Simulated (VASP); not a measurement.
# Relaxed cell of SrNi2As2: a test of cutoff and mesh

Aim: test the relaxed volume of SrNi2As2 against cutoff and mesh. The starting structure is a computed structure from the Materials Project. The first relaxation on each setting starts from this cell expanded by 3 % in volume.

Calculated with VASP 6.6.1; Kohn-Sham DFT with plane waves and PAW; PBEsol.

**1. Starting point**

It takes space group I4/mmm (No. 139, tetragonal). Conventional cell: a = 4.073 Å, b = 4.073 Å, c = 10.991 Å, α = 90.00°, β = 90.00°, γ = 90.00°. Sr has 10 As at 3.29 to 3.90 Å and 8 Ni at 3.42 Å nearest. As has 4 Ni at 2.34 Å and 5 As at 3.19 to 3.69 Å and 5 Sr at 3.29 to 3.90 Å nearest. Nearest to Ni lie 4 As at 2.34 Å and 4 Ni at 2.88 Å and 4 Sr at 3.42 Å. Farther neighbours are not listed.

As a file:

```xyz
5
Lattice="0.0000 -4.0733 0.0000 -4.0733 0.0000 0.0000 2.0366 -2.0366 -5.4956" Properties=species:S:1:pos:R:3 pbc="T T T"
Sr    0.0000    0.0000    0.0000
As   -2.0366   -2.0366   -1.5967
As    0.0000   -4.0733   -3.8989
Ni    0.0000   -2.0366   -2.7478
Ni   -2.0366   -4.0733   -2.7478
```

**2. Reference relaxation**

This run starts from the cell of an earlier relaxation, which isn't shown; the restart sets up the plane waves anew.

File INCAR:

```
SYSTEM = SrNi2As2
PREC = Accurate
ENCUT = 450
EDIFF = 1E-06
NELM = 100
ISMEAR = 1
SIGMA = 0.15
LREAL = .FALSE.
ALGO = Normal
GGA = PS
NBANDS = 30
ISPIN = 2
MAGMOM = 0 0 0 1 1
LASPH = .TRUE.
LMAXMIX = 4
LORBIT = 11
LWAVE = .FALSE.
LCHARG = .FALSE.
KPAR = 16
IBRION = 2
NSW = 50
ISIF = 3
EDIFFG = -0.006
```

File POSCAR:

```
SrNi2As2
1.0
    0.0000000000     -4.1161083355      0.0000000000
   -4.1161083355      0.0000000000      0.0000000000
    2.0580541678     -2.0580541678     -5.0710584463
Sr As Ni
1 2 2
Direct
    0.0000000000      0.0000000000      0.0000000000
    0.3620620981      0.6379379019      0.2758758038
    0.6379379019      0.3620620981      0.7241241962
    0.2500000000      0.2500000000      0.5000000000
    0.7500000000      0.7500000000      0.5000000000
```

File KPOINTS:

```
Automatic mesh
0
Gamma
8 8 8
0 0 0
```

Potentials, in the order of the species: Sr_sv, As and Ni (PBE family, release 64).

On the command line:

```bash
$ mpirun -np 16 vasp_std
```

What it wrote:

```text
[banner, memory and clock lines left out]
running   16 mpi-ranks, on    1 nodes
 distrk:  each k-point on    1 cores,   16 groups
 distr:  one band on    1 cores,    1 groups

 POSCAR found type information on POSCAR SrAsNi
 POSCAR found :  3 types and       5 ions
|                                                                             |
|           W    W    AA    RRRRR   N    N  II  N    N   GGGG   !!!           |
|           W    W   A  A   R    R  NN   N  II  NN   N  G    G  !!!           |
|           W    W  A    A  R    R  N N  N  II  N N  N  G       !!!           |
|           W WW W  AAAAAA  RRRRR   N  N N  II  N  N N  G  GGG   !            |
|           WW  WW  A    A  R   R   N   NN  II  N   NN  G    G                |
|           W    W  A    A  R    R  N    N  II  N    N   GGGG   !!!           |
|                                                                             |
|     For optimal performance we recommend to set                             |
|       NCORE = 2 up to number-of-cores-per-socket                            |
|     NCORE specifies how many cores store one orbital (NPAR=cpu/NCORE).      |
|     This setting can greatly improve the performance of VASP for DFT.       |
|     The default, NCORE=1 might be grossly inefficient on modern             |
|     multi-core architectures or massively parallel machines. Do your        |
|     Unfortunately you need to use the default for GW and RPA                |
|     calculations (for HF NCORE is supported but not extensively tested      |
|     yet).                                                                   |
|                                                                             |

|                                                                             |
|               ----> ADVICE to this user running VASP <----                  |
|                                                                             |
|     You enforced a specific xc type in the INCAR file but a different       |
|     [... a line on the potential file left out ...]
|     I HOPE YOU KNOW WHAT YOU ARE DOING!                                     |
|                                                                             |

 LDA part: xc-table for (Slater+PW92), standard interpolation
 POSCAR, INCAR and KPOINTS ok, starting setup
 FFT: planning ... GRIDC
 FFT: planning ... GRID_SOFT
 FFT: planning ... GRID
 WAVECAR not read
 entering main loop
       N       E                     dE             d eps       ncg     rms          rms(c)
DAV:   1     0.265517494471E+03    0.26552E+03   -0.16416E+04  7080   0.129E+03
DAV:   2    -0.955914201793E+01   -0.27508E+03   -0.26220E+03  7254   0.305E+02
DAV:   3    -0.297856733081E+02   -0.20227E+02   -0.19652E+02  8464   0.927E+01
DAV:   4    -0.305762310814E+02   -0.79056E+00   -0.78301E+00 11498   0.155E+01
DAV:   5    -0.305921436148E+02   -0.15913E-01   -0.15905E-01  8734   0.183E+00    0.321E+01
DAV:   6    -0.395547538714E+02   -0.89626E+01   -0.84534E+01  8852   0.124E+02    0.340E+01
DAV:   7    -0.278450559531E+02    0.11710E+02   -0.27720E+01  8806   0.837E+01    0.917E+00
DAV:   8    -0.281188795514E+02   -0.27382E+00   -0.55274E+00 10758   0.245E+01    0.794E+00
DAV:   9    -0.278355934803E+02    0.28329E+00   -0.12810E+00  9420   0.141E+01    0.271E+00
DAV:  10    -0.278545791029E+02   -0.18986E-01   -0.51276E-02  9336   0.166E+00    0.176E+00
DAV:  11    -0.278585664038E+02   -0.39873E-02   -0.61905E-03 10672   0.746E-01    0.115E+00
DAV:  12    -0.278600900236E+02   -0.15236E-02   -0.15383E-03 10962   0.376E-01    0.545E-01
DAV:  13    -0.278599691860E+02    0.12084E-03   -0.35728E-04  9942   0.194E-01    0.286E-01
DAV:  14    -0.278597424938E+02    0.22669E-03   -0.46718E-04  9682   0.284E-01    0.692E-02
DAV:  15    -0.278597417557E+02    0.73810E-06   -0.95872E-05 11070   0.634E-02    0.393E-02
DAV:  16    -0.278597422494E+02   -0.49364E-06   -0.47672E-06  8864   0.155E-02
   1 F= -.27859742E+02 E0= -.27861038E+02  d E =-.278597E+02  mag=    -0.0025
[... from here on, the cycles between the ionic steps are left out ...]
   2 F= -.27859747E+02 E0= -.27861040E+02  d E =-.435267E-05  mag=     0.0000
   3 F= -.27859509E+02 E0= -.27860792E+02  d E =0.232839E-03  mag=    -0.0000
   4 F= -.27859735E+02 E0= -.27861027E+02  d E =0.710987E-05  mag=     0.0000
   5 F= -.27859743E+02 E0= -.27861035E+02  d E =-.991458E-06  mag=     0.0000
   6 F= -.27859746E+02 E0= -.27861038E+02  d E =-.349522E-05  mag=     0.0000
   7 F= -.27859746E+02 E0= -.27861039E+02  d E =-.417234E-05  mag=     0.0000
   8 F= -.27859753E+02 E0= -.27861047E+02  d E =-.629348E-05  mag=    -0.0000
   9 F= -.27859532E+02 E0= -.27860830E+02  d E =0.214638E-03  mag=     0.0000
  10 F= -.27859742E+02 E0= -.27861038E+02  d E =0.395197E-05  mag=     0.0000
  11 F= -.27859751E+02 E0= -.27861045E+02  d E =-.461968E-05  mag=     0.0000
  12 F= -.27859752E+02 E0= -.27861046E+02  d E =-.544648E-05  mag=    -0.0000
  13 F= -.27859755E+02 E0= -.27861048E+02  d E =-.356248E-05  mag=     0.0000
  14 F= -.27859665E+02 E0= -.27860953E+02  d E =0.869915E-04  mag=     0.0000
  15 F= -.27859688E+02 E0= -.27860976E+02  d E =0.636334E-04  mag=     0.0000
  16 F= -.27859749E+02 E0= -.27861040E+02  d E =0.328207E-05  mag=     0.0000
  17 F= -.27859753E+02 E0= -.27861045E+02  d E =-.122876E-05  mag=     0.0000
  18 F= -.27859755E+02 E0= -.27861047E+02  d E =-.316791E-05  mag=     0.0000
 curvature:  -0.03 expect dE=-0.137E-05 dE for cont linesearch -0.116E-05
 ZBRENT: interpolating
 opt :   0.8256  next Energy=   -27.859756 (dE=-0.407E-05)
 bond charge predicted
       N       E                     dE             d eps       ncg     rms          rms(c)
DAV:   1    -0.278597571928E+02   -0.17655E-05   -0.12792E-05  7602   0.413E-02    0.130E-02
DAV:   2    -0.278597601882E+02   -0.29955E-05   -0.29226E-05  8116   0.800E-02    0.186E-02
DAV:   3    -0.278597555917E+02    0.45965E-05   -0.13850E-05  7448   0.573E-02    0.263E-03
DAV:   4    -0.278597554853E+02    0.10641E-06   -0.45670E-07  3612   0.397E-03
  19 F= -.27859755E+02 E0= -.27861048E+02  d E =-.361712E-05  mag=     0.0000
 curvature:  -0.02 expect dE=-0.344E-06 dE for cont linesearch -0.248E-06
 trial: gam= 0.00000 g(F)=  0.902E-06 g(S)=  0.152E-04 ort =-0.148E-04 (trialstep = 0.770E+00)
 search vector abs. value=  0.161E-04
 reached required accuracy - stopping structural energy minimisation
```

Run time: 2.7 min. Hardware: 16 MPI ranks of Intel Xeon 6975P-C (Granite Rapids), shared host; peak memory 6.3 GiB.

Lines that name or quote the potential files are left out of all logs, and their timing lines are given in words.

Parts of OUTCAR (step 2):

```text
ion  position               nearest neighbor table
   1  0.000  0.000  0.000-   3 3.23   2 3.23   2 3.23   3 3.23   3 3.23   2 3.23   3 3.23   2 3.23
                             4 3.27   5 3.27   5 3.27   4 3.27   5 3.27   4 3.27   5 3.27   4 3.27
   2  0.362  0.638  0.276-   4 2.35   5 2.35   5 2.35   4 2.35   3 2.80   1 3.23   1 3.23   1 3.23
                             1 3.23   1 3.67
   3  0.638  0.362  0.724-   4 2.35   5 2.35   5 2.35   4 2.35   2 2.80   1 3.23   1 3.23   1 3.23
                             1 3.23   1 3.67
   4  0.250  0.250  0.500-   2 2.35   3 2.35   2 2.35   3 2.35   5 2.91   5 2.91   5 2.91   5 2.91
                             1 3.27   1 3.27   1 3.27   1 3.27
   5  0.750  0.750  0.500-   2 2.35   3 2.35   2 2.35   3 2.35   4 2.91   4 2.91   4 2.91   4 2.91
                             1 3.27   1 3.27   1 3.27   1 3.27

  LATTYP: Found a body centered tetragonal cell.
 ALAT       =     4.1161083355
 C/A-ratio  =     2.4640063055

 Subroutine GETGRP returns: Found 16 space group operations
 (whereof 16 operations were pure point group operations)

The static configuration has the point symmetry D_4h.

 Found     59 irreducible k-points:

   k-points           NKPTS =     59   k-points in BZ     NKDIM =     59   number of bands    NBANDS=     30

   dimension x,y,z NGX =    28 NGY =   28 NGZ =   40
   dimension x,y,z NGXF=    56 NGYF=   56 NGZF=   80

   ENCUT  =  450.0 eV  33.07 Ry    5.75 a.u.   7.12  7.12 10.11*2*pi/ulx,y,z

   NELECT =      40.0000    total number of electrons

 k-points in reciprocal lattice and weights: Automatic mesh
   0.00000000  0.00000000  0.00000000       0.002
   0.12500000  0.00000000  0.00000000       0.016
   0.25000000  0.00000000  0.00000000       0.016
   0.37500000  0.00000000  0.00000000       0.016
   0.50000000  0.00000000  0.00000000       0.008
   0.12500000  0.12500000  0.00000000       0.008
   0.25000000  0.12500000  0.00000000       0.031
   0.37500000  0.12500000  0.00000000       0.031
   0.50000000  0.12500000  0.00000000       0.031
[...]
-0.12500000  0.12500000  0.37500000       0.008
   0.00000000  0.00000000  0.50000000       0.002

 average (electrostatic) potential at core
       1 -34.0049       2 -48.1892       3 -48.1892       4 -84.6284       5 -84.6284

 E-fermi :   6.4740

 spin component 1
 k-point     1 :       0.0000    0.0000    0.0000
  band No.  band energies     occupation
    ...
     15       4.9249      1.00000
     16       4.9956      1.00000
     17       5.1274      1.00000
     18       5.1274      1.00000
     19       5.5869      1.00000
     20       7.0276     -0.00000
     21       7.5096     -0.00000
     22       7.5096     -0.00000
     23       9.3687     -0.00000
     24       9.4208     -0.00000
    ...

 k-point     2 :       0.1250    0.0000    0.0000
  band No.  band energies     occupation
    ...
     15       4.9227      1.00000
     16       4.9312      1.00000
     17       5.0295      1.00000
     18       5.0481      1.00000
     19       5.7464      1.00000
     20       6.5188      0.25960
     21       7.3496     -0.00000
     22       7.9570     -0.00000
     23       9.3023     -0.00000
     24       9.9754      0.00000
    ...

 k-point     3 :       0.2500    0.0000    0.0000
  band No.  band energies     occupation
    ...
     16       4.8399      1.00000
     17       4.8433      1.00000
     18       5.0400      1.00000
     19       6.0765      1.00058
     20       6.1887      1.01083
     21       7.1131     -0.00000
     22       8.5289     -0.00000
     23       9.0786     -0.00000
     24      10.2609      0.00000
     25      11.4278      0.00000
    ...

 k-point     4 :       0.3750    0.0000    0.0000
  band No.  band energies     occupation
    ...
     16       4.6131      1.00000
     17       4.7761      1.00000
     18       5.0867      1.00000
     19       6.2838      1.03519
     20       6.3821      0.92554
     21       7.2079     -0.00000
     22       8.2320     -0.00000
     23       9.2240     -0.00000
     24       9.4810      0.00000
     25      10.5272      0.00000
    ...

 k-point     5 :       0.5000    0.0000    0.0000
  band No.  band energies     occupation
    ...
     15       4.4173      1.00000
     16       4.4663      1.00000
     17       4.7564      1.00000
     18       5.0976      1.00000
     19       6.2960      1.03522
     20       6.9519     -0.00003
     21       7.3748     -0.00000
     22       7.4354     -0.00000
     23       8.9887     -0.00000
     24       9.7634      0.00000
    ...

 k-point     6 :       0.1250    0.1250    0.0000
  band No.  band energies     occupation
    ...
     16       4.8992      1.00000
     17       4.9284      1.00000
     18       5.0331      1.00000
     19       5.7436      1.00000
     20       6.3603      0.97863
     21       6.7859     -0.00613
     22       8.7175     -0.00000
     23       9.4958      0.00000
     24      10.0966      0.00000
     25      10.4621      0.00000
    ...

  Total        0.0268746      0.0268746      0.0114029      0.0000000      0.0000000     -0.0000000
  in kB        0.5015095      0.5015095      0.2127908      0.0000000      0.0000000     -0.0000000
  external PRESSURE =       0.4052700 kB  Pullay stress =       0.0000000 kB

  energy-cutoff  :      450.00
  volume of cell :       85.86
      direct lattice vectors                 reciprocal lattice vectors
     0.000000000 -4.116033762  0.000000000    -0.000000000 -0.242952332  0.098662919
    -4.116033762  0.000000000 -0.000000000    -0.242952332 -0.000000000 -0.098662919
     2.058016881 -2.058016881 -5.067760052     0.000000000 -0.000000000 -0.197325838

 POSITION                                       TOTAL-FORCE (eV/Angst)
 -----------------------------------------------------------------------------------
     -0.00000     -0.00000     -0.00000         0.000000     -0.000000      0.000000
     -2.05802     -2.05802     -1.39810        -0.000000      0.000000      0.003058
      0.00000     -4.11603     -3.66966         0.000000     -0.000000     -0.003058
      0.00000     -2.05802     -2.53388         0.000000      0.000000      0.000000
     -2.05802     -4.11603     -2.53388        -0.000000     -0.000000     -0.000000
 -----------------------------------------------------------------------------------
    total drift:                               -0.000000     -0.000000      0.000000

  FREE ENERGIE OF THE ION-ELECTRON SYSTEM (eV)
  ---------------------------------------------------
  free  energy   TOTEN  =       -27.8597554853 eV

  energy  without entropy=      -27.8636326480  energy(sigma->0) =      -27.86104787

 reached required accuracy - stopping structural energy minimisation

 total charge
# of ion       s       p       d       tot
------------------------------------------
    1        2.011   5.756   0.284   8.050
    2        1.214   1.523   0.078   2.815
    3        1.214   1.523   0.078   2.815
    4        0.448   0.481   8.478   9.407
    5        0.448   0.481   8.478   9.407
--------------------------------------------------
tot          5.335   9.765  17.395  32.495

 magnetization (x)
# of ion       s       p       d       tot
------------------------------------------
    1       -0.000   0.000   0.000   0.000
    2        0.000  -0.000   0.000   0.000
    3        0.000  -0.000   0.000   0.000
    4        0.000  -0.000  -0.000  -0.000
    5        0.000  -0.000  -0.000  -0.000
--------------------------------------------------
tot          0.000  -0.000  -0.000  -0.000

[... 1 further part left out ...]
```

Logs of long relaxations may skip ionic steps without a mark.

The moments of the start collapse, so the state is non-magnetic; other starts or orders were not tried. The PAW data sets were made with PBE, which is usual practice but a small mismatch for other functionals. The run keeps the 16 symmetry operations of its start, so it cannot find a distortion of lower symmetry.

The reference relaxation ends at 17.171 Å³ an atom.

**3. Relaxation with a cutoff of 270 eV**

Against step 2 the input has ENCUT = 270. This run starts from the cell of an earlier relaxation, which isn't shown; the restart sets up the plane waves anew.

Changes to INCAR since step 2:

```diff
@@ -2,3 +2,3 @@
 PREC = Accurate
-ENCUT = 450
+ENCUT = 270
 EDIFF = 1E-06
```

File POSCAR:

```
SrNi2As2
1.0
    0.0000000000     -4.1059068691      0.0000000000
   -4.1059068691      0.0000000000      0.0000000000
    2.0529534346     -2.0529534346     -5.0729666564
Sr As Ni
1 2 2
Direct
    0.0000000000      0.0000000000      0.0000000000
    0.3622436863      0.6377563137      0.2755126275
    0.6377563137      0.3622436863      0.7244873725
    0.2500000000      0.2500000000      0.5000000000
    0.7500000000      0.7500000000      0.5000000000
```

KPOINTS is that of step 2.

On the command line:

```bash
$ mpirun -np 16 vasp_std
```

What it wrote:

```text
[banner, memory and clock lines left out]
running   16 mpi-ranks, on    1 nodes
[...]
[... a notice as in an earlier step ...]

 [... a notice as in an earlier step ...]

 LDA part: xc-table for (Slater+PW92), standard interpolation
 POSCAR, INCAR and KPOINTS ok, starting setup
[...]
entering main loop
       N       E                     dE             d eps       ncg     rms          rms(c)
DAV:   1     0.189931937446E+03    0.18993E+03   -0.11788E+04  7080   0.849E+02
DAV:   2    -0.179009084165E+02   -0.20783E+03   -0.19852E+03  7548   0.240E+02
DAV:   3    -0.301949921525E+02   -0.12294E+02   -0.12009E+02  8670   0.638E+01
DAV:   4    -0.306070162924E+02   -0.41202E+00   -0.41015E+00 11448   0.106E+01
[...]
DAV:  14    -0.278618061349E+02    0.16790E-03   -0.43881E-04  9328   0.243E-01    0.646E-02
DAV:  15    -0.278618123451E+02   -0.62102E-05   -0.78049E-05 10342   0.525E-02    0.384E-02
DAV:  16    -0.278618127479E+02   -0.40279E-06   -0.35428E-06  7532   0.108E-02
[...]
4 F= -.27862810E+02 E0= -.27864096E+02  d E =-.349063E-03  mag=    -0.0000
   5 F= -.27862737E+02 E0= -.27863968E+02  d E =-.276675E-03  mag=     0.0000
   6 F= -.27862959E+02 E0= -.27864227E+02  d E =-.498947E-03  mag=     0.0000
   7 F= -.27862944E+02 E0= -.27864217E+02  d E =0.151358E-04  mag=     0.0000
   8 F= -.27862960E+02 E0= -.27864230E+02  d E =-.269776E-06  mag=     0.0000
   9 F= -.27862960E+02 E0= -.27864229E+02  d E =-.430457E-06  mag=     0.0000
  10 F= -.27862960E+02 E0= -.27864228E+02  d E =-.480883E-06  mag=     0.0000
  11 F= -.27862960E+02 E0= -.27864229E+02  d E =-.795414E-06  mag=    -0.0000
  12 F= -.27862960E+02 E0= -.27864228E+02  d E =-.682466E-06  mag=     0.0000
  13 F= -.27862960E+02 E0= -.27864228E+02  d E =-.706827E-06  mag=    -0.0000
  14 F= -.27862966E+02 E0= -.27864235E+02  d E =-.593920E-05  mag=    -0.0000
  15 F= -.27862964E+02 E0= -.27864235E+02  d E =-.410866E-05  mag=     0.0000
  16 F= -.27862965E+02 E0= -.27864236E+02  d E =-.529736E-05  mag=     0.0000
  17 F= -.27862965E+02 E0= -.27864236E+02  d E =0.163091E-06  mag=    -0.0000
 trial-energy change:    0.000000  1 .order   -0.000001   -0.000002    0.000000
 step:   0.0515(harm=  0.0515)  dis= 0.00009  next Energy=   -27.862966 (dE=-0.861E-06)
 reached required accuracy - stopping structural energy minimisation
```

Run time: 60 s. Hardware: 16 MPI ranks; peak memory 4.5 GiB; 13 min of CPU time.

OUTCAR, selected parts (step 3):

```text
  Total       -0.0036767     -0.0036767     -0.0092207      0.0000000     -0.0000000      0.0000000
  in kB       -0.0692742     -0.0692742     -0.1737320      0.0000000     -0.0000000      0.0000000
  external PRESSURE =      -0.1040935 kB  Pullay stress =       0.0000000 kB

 POSITION                                       TOTAL-FORCE (eV/Angst)
 -----------------------------------------------------------------------------------
     -0.00000     -0.00000     -0.00000        -0.000000     -0.000000     -0.000000
     -2.05326     -2.05326     -1.38426         0.000000     -0.000000     -0.001194
     -0.00000     -4.10652     -3.65827        -0.000000      0.000000      0.001194
      0.00000     -2.05326     -2.52126        -0.000000      0.000000     -0.000000
     -2.05326     -4.10652     -2.52126         0.000000     -0.000000     -0.000000
 -----------------------------------------------------------------------------------
    total drift:                               -0.000000     -0.000000     -0.000000

  FREE ENERGIE OF THE ION-ELECTRON SYSTEM (eV)
  ---------------------------------------------------
  free  energy   TOTEN  =       -27.8629652840 eV

  energy  without entropy=      -27.8667766192  energy(sigma->0) =      -27.86423573

 magnetization (x)
# of ion       s       p       d       tot
------------------------------------------
    1       -0.000   0.000  -0.000  -0.000
    2       -0.000  -0.000   0.000  -0.000
    3       -0.000  -0.000   0.000  -0.000
    4        0.000   0.000  -0.000   0.000
    5        0.000   0.000  -0.000   0.000
--------------------------------------------------
tot         -0.000   0.000  -0.000   0.000

[... 2 parts as in an earlier step ...]

[... 2 further parts left out ...]
[key lines of the parts left out:]
E-fermi :   6.5609
```

With a cutoff of 270 eV the cell ends at 17.007 Å³ an atom, -0.96 % from the reference.

(Part 1 of 2 ends here.)

[Lines on the potential files, build, host, timing and source positions are cut from VASP's logs without a mark.]

[Logs are printed without paths, hosts, clocks, repeated set-up lines and the standing remarks that a program may print on its own settings, such as how far it seeks lower states.]

[Hosts, paths, dates, database ids (printed as entryN), source tags and the programs' standing remarks are cut or masked in the printed files.]
